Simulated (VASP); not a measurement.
# Ag3Pt4 in VASP: reference runs

Reference runs on Ag3Pt4: the cell as given.

All numbers are computed with VASP 6.6.1; they aren't measurements. Logs are shortened: lines on timing, memory, paths and dates and some standing lists are left out, and cuts for length are marked.

## (1) The undisturbed slab

The cell holds a slab with vacuum, 7 atoms: a = 2.795 Å, b = 2.795 Å, c = 29.239 Å, α = 90.00°, β = 90.00°, γ = 120.00°.

## (2) Single point, PBE (the (0 0 1) slab of AgPt, cut from the database cell, not relaxed)

INCAR reads:

```
SYSTEM = Ag3Pt4
PREC     = Accurate       ! precision mode
ENCUT    = 520            ! plane-wave cutoff, eV
EDIFF    = 1E-7           ! SCF threshold, eV
ISMEAR   = -1             ! smearing method
SIGMA    = 0.05           ! smearing width, eV
LREAL    = .False.        ! projectors in reciprocal space
LASPH    = .True.         ! aspherical terms in the spheres
NELM     = 80             ! most SCF steps
ALGO     = Normal         ! electronic algorithm
ISIF     = 2              ! what is computed and relaxed
LWAVE    = .False.        ! write WAVECAR
LCHARG   = .True.         ! write CHGCAR
LDIPOL   = .True.       
IDIPOL   = 3            
DIPOL    = 0.5 0.5 0.500
GGA      = PE             ! functional
LELF     = .True.         ! ELF
LVHAR    = .True.       
LVACPOTAV= .True.       
NBANDS   = 46             ! bands
```

KPOINTS reads:

```
Automatic mesh
0
Gamma
  11 11 1
  0 0 0
```

POSCAR reads:

```
Ag3Pt4
1.0
    2.7953457527      0.0000000000      0.0000000000
   -1.3976728764      2.4208404343      0.0000000000
    0.0000000000      0.0000000000     29.2394945589
Pt Ag
4 3
Direct
    0.3333333333      0.6666666667      0.2565023819
    0.0000000000      0.0000000000      0.4188341273
    0.6666666667      0.3333333333      0.5811658727
    0.3333333333      0.6666666667      0.7434976181
    0.6666666667      0.3333333333      0.3376682546
    0.3333333333      0.6666666667      0.5000000000
    0.0000000000      0.0000000000      0.6623317454
```

Potentials or basis: VASP PAW PBE potentials, release 64 (Pt, Ag).

On the command line:

```
> cat potpaw_PBE.64/Pt/POTCAR potpaw_PBE.64/Ag/POTCAR > POTCAR
> mpirun -np 1 vasp_std > vasp.out
```

OUTCAR:

```text
SYSTEM = Ag3Pt4
   PREC = Accurate
   ENCUT = 520
   EDIFF = 1E-7
   ISMEAR = -1
   LREAL = .False.
   LASPH = .True.
   NELM = 80
   ISIF = 2
   GGA = PE

 ion  position               nearest neighbor table
   1  0.333  0.667  0.257-   5 2.87   5 2.87   5 2.87
   2  0.000  0.000  0.419-   6 2.87   5 2.87   6 2.87   5 2.87   6 2.87   5 2.87
   3  0.667  0.333  0.581-   6 2.87   7 2.87   6 2.87   7 2.87   7 2.87   6 2.87
   4  0.333  0.667  0.743-   7 2.87   7 2.87   7 2.87
   5  0.667  0.333  0.338-   1 2.87   2 2.87   1 2.87   2 2.87   2 2.87   1 2.87
   6  0.333  0.667  0.500-   3 2.87   2 2.87   3 2.87   2 2.87   2 2.87   3 2.87
   7  0.000  0.000  0.662-   4 2.87   3 2.87   4 2.87   3 2.87   4 2.87   3 2.87

  LATTYP: Found a hexagonal cell.
 ALAT       =     2.7953457527
 C/A-ratio  =    10.4600636721

  Lattice vectors:

 A1 = (   2.7953457527,   0.0000000000,   0.0000000000)
 A2 = (  -1.3976728764,   2.4208404343,   0.0000000000)
 A3 = (   0.0000000000,   0.0000000000,  29.2394945589)

Analysis of symmetry for initial positions (statically):
=====================================================================
 Subroutine PRICEL returns:
 Original cell was already a primitive cell.

 Routine SETGRP: Setting up the symmetry group for a
 hexagonal supercell.

 Subroutine GETGRP returns: Found 12 space group operations
 (whereof  6 operations were pure point group operations)
 out of a pool of 24 trial point group operations.

The static configuration has the point symmetry C_3v.
 The point group associated with its full space group is D_3d.

Analysis of symmetry for dynamics (positions and initial velocities):
=====================================================================
 Subroutine PRICEL returns:
 Original cell was already a primitive cell.

 Routine SETGRP: Setting up the symmetry group for a
 hexagonal supercell.

 Subroutine GETGRP returns: Found 12 space group operations
 (whereof  6 operations were pure point group operations)
 out of a pool of 24 trial point group operations.

The dynamic configuration has the point symmetry C_3v.
 The point group associated with its full space group is D_3d.

 Subroutine INISYM returns: Found 12 space group operations
 (whereof  6 operations are pure point group operations),
 and found     1 'primitive' translations

----------------------------------------------------------------------------------------

                                     Primitive cell

  volume of cell :     197.8662

  direct lattice vectors                    reciprocal lattice vectors
     2.795345753  0.000000000  0.000000000     0.357737500  0.206539842  0.000000000
    -1.397672876  2.420840434  0.000000000     0.000000000  0.413079683  0.000000000
     0.000000000  0.000000000 29.239494559     0.000000000  0.000000000  0.034200318

  length of vectors
     2.795345753  2.795345753 29.239494559     0.413079683  0.413079683  0.034200318

  position of ions in fractional coordinates (direct lattice)
     0.333333333  0.666666667  0.256502382
     0.000000000  0.000000000  0.418834127
     0.666666667  0.333333333  0.581165873
     0.333333333  0.666666667  0.743497618
     0.666666667  0.333333333  0.337668255
     0.333333333  0.666666667  0.500000000
     0.000000000  0.000000000  0.662331745

  ion indices of the primitive-cell ions
   primitive index   ion index
                 1           1
                 2           2
                 3           3
                 4           4
                 5           5
                 6           6
                 7           7

----------------------------------------------------------------------------------------

 KPOINTS: Automatic mesh

Automatic generation of k-mesh.
 Grid dimensions read from file:
 generate k-points for:   11   11    1

 Generating k-lattice:

  Cartesian coordinates                     Fractional coordinates (reciprocal lattice)
     0.032521591  0.018776349  0.000000000     0.090909091  0.000000000  0.000000000
     0.000000000  0.037552698  0.000000000     0.000000000  0.090909091  0.000000000
     0.000000000  0.000000000  0.034200318     0.000000000  0.000000000  1.000000000

  Length of vectors
     0.037552698  0.037552698  0.034200318

  Shift w.r.t. Gamma in fractional coordinates (k-lattice)
     0.000000000  0.000000000  0.000000000

 Subroutine IBZKPT returns following result:
 ===========================================

 Found     16 irreducible k-points:

 Following reciprocal coordinates:
            Coordinates               Weight
  0.000000  0.000000  0.000000      1.000000
  0.090909  0.000000  0.000000      6.000000
  0.181818  0.000000  0.000000      6.000000
  0.272727  0.000000  0.000000      6.000000
  0.363636  0.000000  0.000000      6.000000
  0.454545  0.000000  0.000000      6.000000
[... 8 lines left out ...]
  0.272727  0.272727  0.000000      6.000000
  0.363636  0.272727  0.000000      6.000000
   k-points           NKPTS =     16   k-points in BZ     NKDIM =     16   number of bands    NBANDS=     46
   number of dos      NEDOS =    301   number of ions     NIONS =      7
   total plane-waves  NPLWV = 129024
   dimension x,y,z NGX =    24 NGY =   24 NGZ =  224
   dimension x,y,z NGXF=    48 NGYF=   48 NGZF=  448
   ions per type =               4   3
   NGX,Y,Z   is equivalent  to a cutoff of  14.27, 14.27, 12.74 a.u.
   NGXF,Y,Z  is equivalent  to a cutoff of  28.55, 28.55, 25.47 a.u.
 SYSTEM =  Ag3Pt4
   PREC   = accura    normal or accurate (medium, high low for compatibility)
   ISTART =      0    job   : 0-new  1-cont  2-samecut
   ICHARG =      2    charge: 1-file 2-atom 10-const
   ISPIN  =      1    spin polarized calculation?
   LNONCOLLINEAR =      F non collinear calculations
   LSORBIT =      F    spin-orbit coupling
   LASPH  =      T    aspherical Exc in radial PAW
   ENCUT  =  520.0 eV  38.22 Ry    6.18 a.u.   5.20  5.20 54.37*2*pi/ulx,y,z
   NELM   =     80;   NELMIN=  2; NELMDL= -5     # of ELM steps
   EDIFF  = 0.1E-06   stopping-criterion for ELM
   LREAL  =      F    real-space projection
   EDIFFG = 0.1E-05   stopping-criterion for IOM
   NSW    =      0    number of steps for IOM
   IBRION =     -1    ionic relax: 0-MD 1-quasi-New 2-CG
   NFREE  =      0    steps in history (QN), initial steepest desc. (CG)
   ISIF   =      2    stress and relaxation
   ISYM   =      2    0-nonsym 1-usesym 2-fastsym
   POTIM  = 0.5000    time-step for ionic-motion
   TEBEG  =    0.0;   TEEND  =   0.0 temperature during run
   PSTRESS=    0.0 pullay stress
   NELECT =      73.0000    total number of electrons
   NUPDOWN=      -1.0000    fix difference up-down
   EMIN   =  10.00;   EMAX   =-10.00  energy-range for DOS
   EFERMI =   0.00;   METHOD = LEGACY
   ISMEAR =    -1;   SIGMA  =   0.05  broadening in eV -4-tet -1-fermi 0-gaus
   EFERMI_NEDOS =   21; number of points for ismear=-14 and -15
   IALGO  =     38    algorithm
   IMIX   =      4    mixing-type and parameters
     AMIX     =   0.40;   BMIX     =  1.00
     AMIX_MAG =   1.60;   BMIX_MAG =  1.00
  volume/ion in A,a.u.               =      28.27       190.75
  Fermi-wavevector in a.u.,A,eV,Ry     =   1.174155  2.218830 18.757521  1.378639
  Thomas-Fermi vector in A             =   2.310556
   LORBIT       =      0    0 simple, 1 ext, 2 COOP (PROOUT), +10 PAW based schemes
   GGA     = PE    functional components
   LHFCALC =     F    Hartree Fock is set to
   AEXX    =    0.0000 exact exchange contribution
   IVDW    =     0    specifies the selected vdW correction
   LEPSILON=     F    determine dielectric tensor
   LRPA    =     F    only Hartree local field effects (RPA)
 non-spin polarized calculation
  energy-cutoff  :      520.00
  volume of cell :      197.87
 maximum number of plane-waves:      5361
 NGX is ok and might be reduce to    24
   NGX = 11   NGY = 11   NGZ =109

 number of electron      73.0000009 magnetization

 dipolmoment           0.000000      0.000000     -0.000000 electrons x Angstroem

 Free energy of the ion-electron system (eV)
  ---------------------------------------------------
  ext. energy  EPLUGINS =         0.00000000
  ---------------------------------------------------
  free energy    TOTEN  =       -31.82736377 eV

  energy without entropy =      -31.77448718  energy(sigma->0) =      -31.80092548

 E-fermi :   2.7590     XC(G=0):  -7.8810

 val. band max:        2.7536207692   @ k =   0.4545   0.0909   0.0000
 cond. band min:       2.8012518544   @ k =   0.3636   0.0000   0.0000
 fundamental gap:      0.0476310852
 Fermi energy:         2.7589661213

 k-point     1 :       0.0000    0.0000    0.0000
  band No.  band energies     occupation
      1      -5.6235      2.00000
      2      -5.1827      2.00000
      3      -4.5158      2.00000
      4      -4.3442      2.00000
      5      -3.5306      2.00000
      6      -3.3680      2.00000
[... 38 lines left out ...]
     45       8.5205      0.00000
     46       8.6650      0.00000

 k-point     2 :       0.0909    0.0000    0.0000
  band No.  band energies     occupation
      1      -5.3495      2.00000
      2      -4.9113      2.00000
      3      -4.2390      2.00000
      4      -4.0616      2.00000
      5      -3.3220      2.00000
      6      -3.1562      2.00000
[... 38 lines left out ...]
     45       8.7131      0.00000
     46       8.8456      0.00000

 k-point     3 :       0.1818    0.0000    0.0000
  band No.  band energies     occupation
      1      -4.6003      2.00000
      2      -4.1926      2.00000
      3      -3.5321      2.00000
      4      -3.3596      2.00000
      5      -2.8775      2.00000
      6      -2.6984      2.00000
[... 626 lines left out ...]
     45       9.7886      0.00000
     46       9.8869      0.00000

 k-point    16 :       0.3636    0.2727    0.0000
  band No.  band energies     occupation
      1      -2.6482      2.00000
      2      -2.3965      2.00000
      3      -2.3198      2.00000
      4      -2.2367      2.00000
      5      -2.2178      2.00000
      6      -2.1091      2.00000
[... 38 lines left out ...]
     45       9.4335      0.00000
     46       9.6453      0.00000

------------------------ aborting loop because EDIFF is reached ----------------------------------------

  FORCE on cell =-STRESS in cart. coord.  units (eV):
  Direction    XX          YY          ZZ          XY          YZ          ZX
  --------------------------------------------------------------------------------------
  -------------------------------------------------------------------------------------
  Total       -1.6576475     -1.6576475      1.6352667      0.0000000     -0.0000000      0.0000000
  in kB      -13.4224318    -13.4224318     13.2412080      0.0000000     -0.0000000      0.0000000
  external PRESSURE =      -4.5345519 kB  Pullay stress =       0.0000000 kB

 VOLUME and BASIS-vectors are now :
 -----------------------------------------------------------------------------
  energy-cutoff  :      520.00
  volume of cell :      197.87
      direct lattice vectors                 reciprocal lattice vectors
     2.795345753  0.000000000  0.000000000     0.357737500  0.206539842  0.000000000
    -1.397672876  2.420840434  0.000000000     0.000000000  0.413079683  0.000000000
     0.000000000  0.000000000 29.239494559     0.000000000  0.000000000  0.034200318

 POSITION                                       TOTAL-FORCE (eV/Angst)
 -----------------------------------------------------------------------------------
     -0.00000      1.61389      7.50000         0.000000     -0.000000     -0.081006
      0.00000      0.00000     12.24650        -0.000000      0.000000      0.036215
      1.39767      0.80695     16.99300        -0.000000      0.000000     -0.036215
     -0.00000      1.61389     21.73949        -0.000000      0.000000      0.081006
      1.39767      0.80695      9.87325        -0.000000     -0.000000     -0.077075
     -0.00000      1.61389     14.61975        -0.000000      0.000000     -0.000000
      0.00000      0.00000     19.36625         0.000000      0.000000      0.077075
 -----------------------------------------------------------------------------------
    total drift:                                0.000000     -0.000000     -0.000000

  FREE ENERGIE OF THE ION-ELECTRON SYSTEM (eV)
  ---------------------------------------------------
  free  energy   TOTEN  =       -31.8273637691 eV

  energy  without entropy=      -31.7744871829  energy(sigma->0) =      -31.80092548

 vacuum level on the upper side and lower side of the slab         8.576         8.576
```

It took 4.7 min on 1 thread of Intel Xeon Platinum 8375C at 2.90GHz (Ice Lake), shared host; peak memory 0.43 GiB.

What came out:

```
Free energy                     : -31.8274 eV
Largest force                   : 0.081 eV/Å
Band gap on the k mesh          : none (metal or under the smearing width)
Work function of the upper face : 5.82 eV
Work function of the lower face : 5.82 eV
```

Forces in eV/Å, atoms in the order of the input:
```
Pt   0.000  0.000 -0.081
Pt   0.000  0.000  0.036
Pt   0.000  0.000 -0.036
Pt   0.000  0.000  0.081
Ag   0.000  0.000 -0.077
Ag   0.000  0.000  0.000
Ag   0.000  0.000  0.077
```

The run has no spin-orbit coupling, so splittings on Pt are missing.
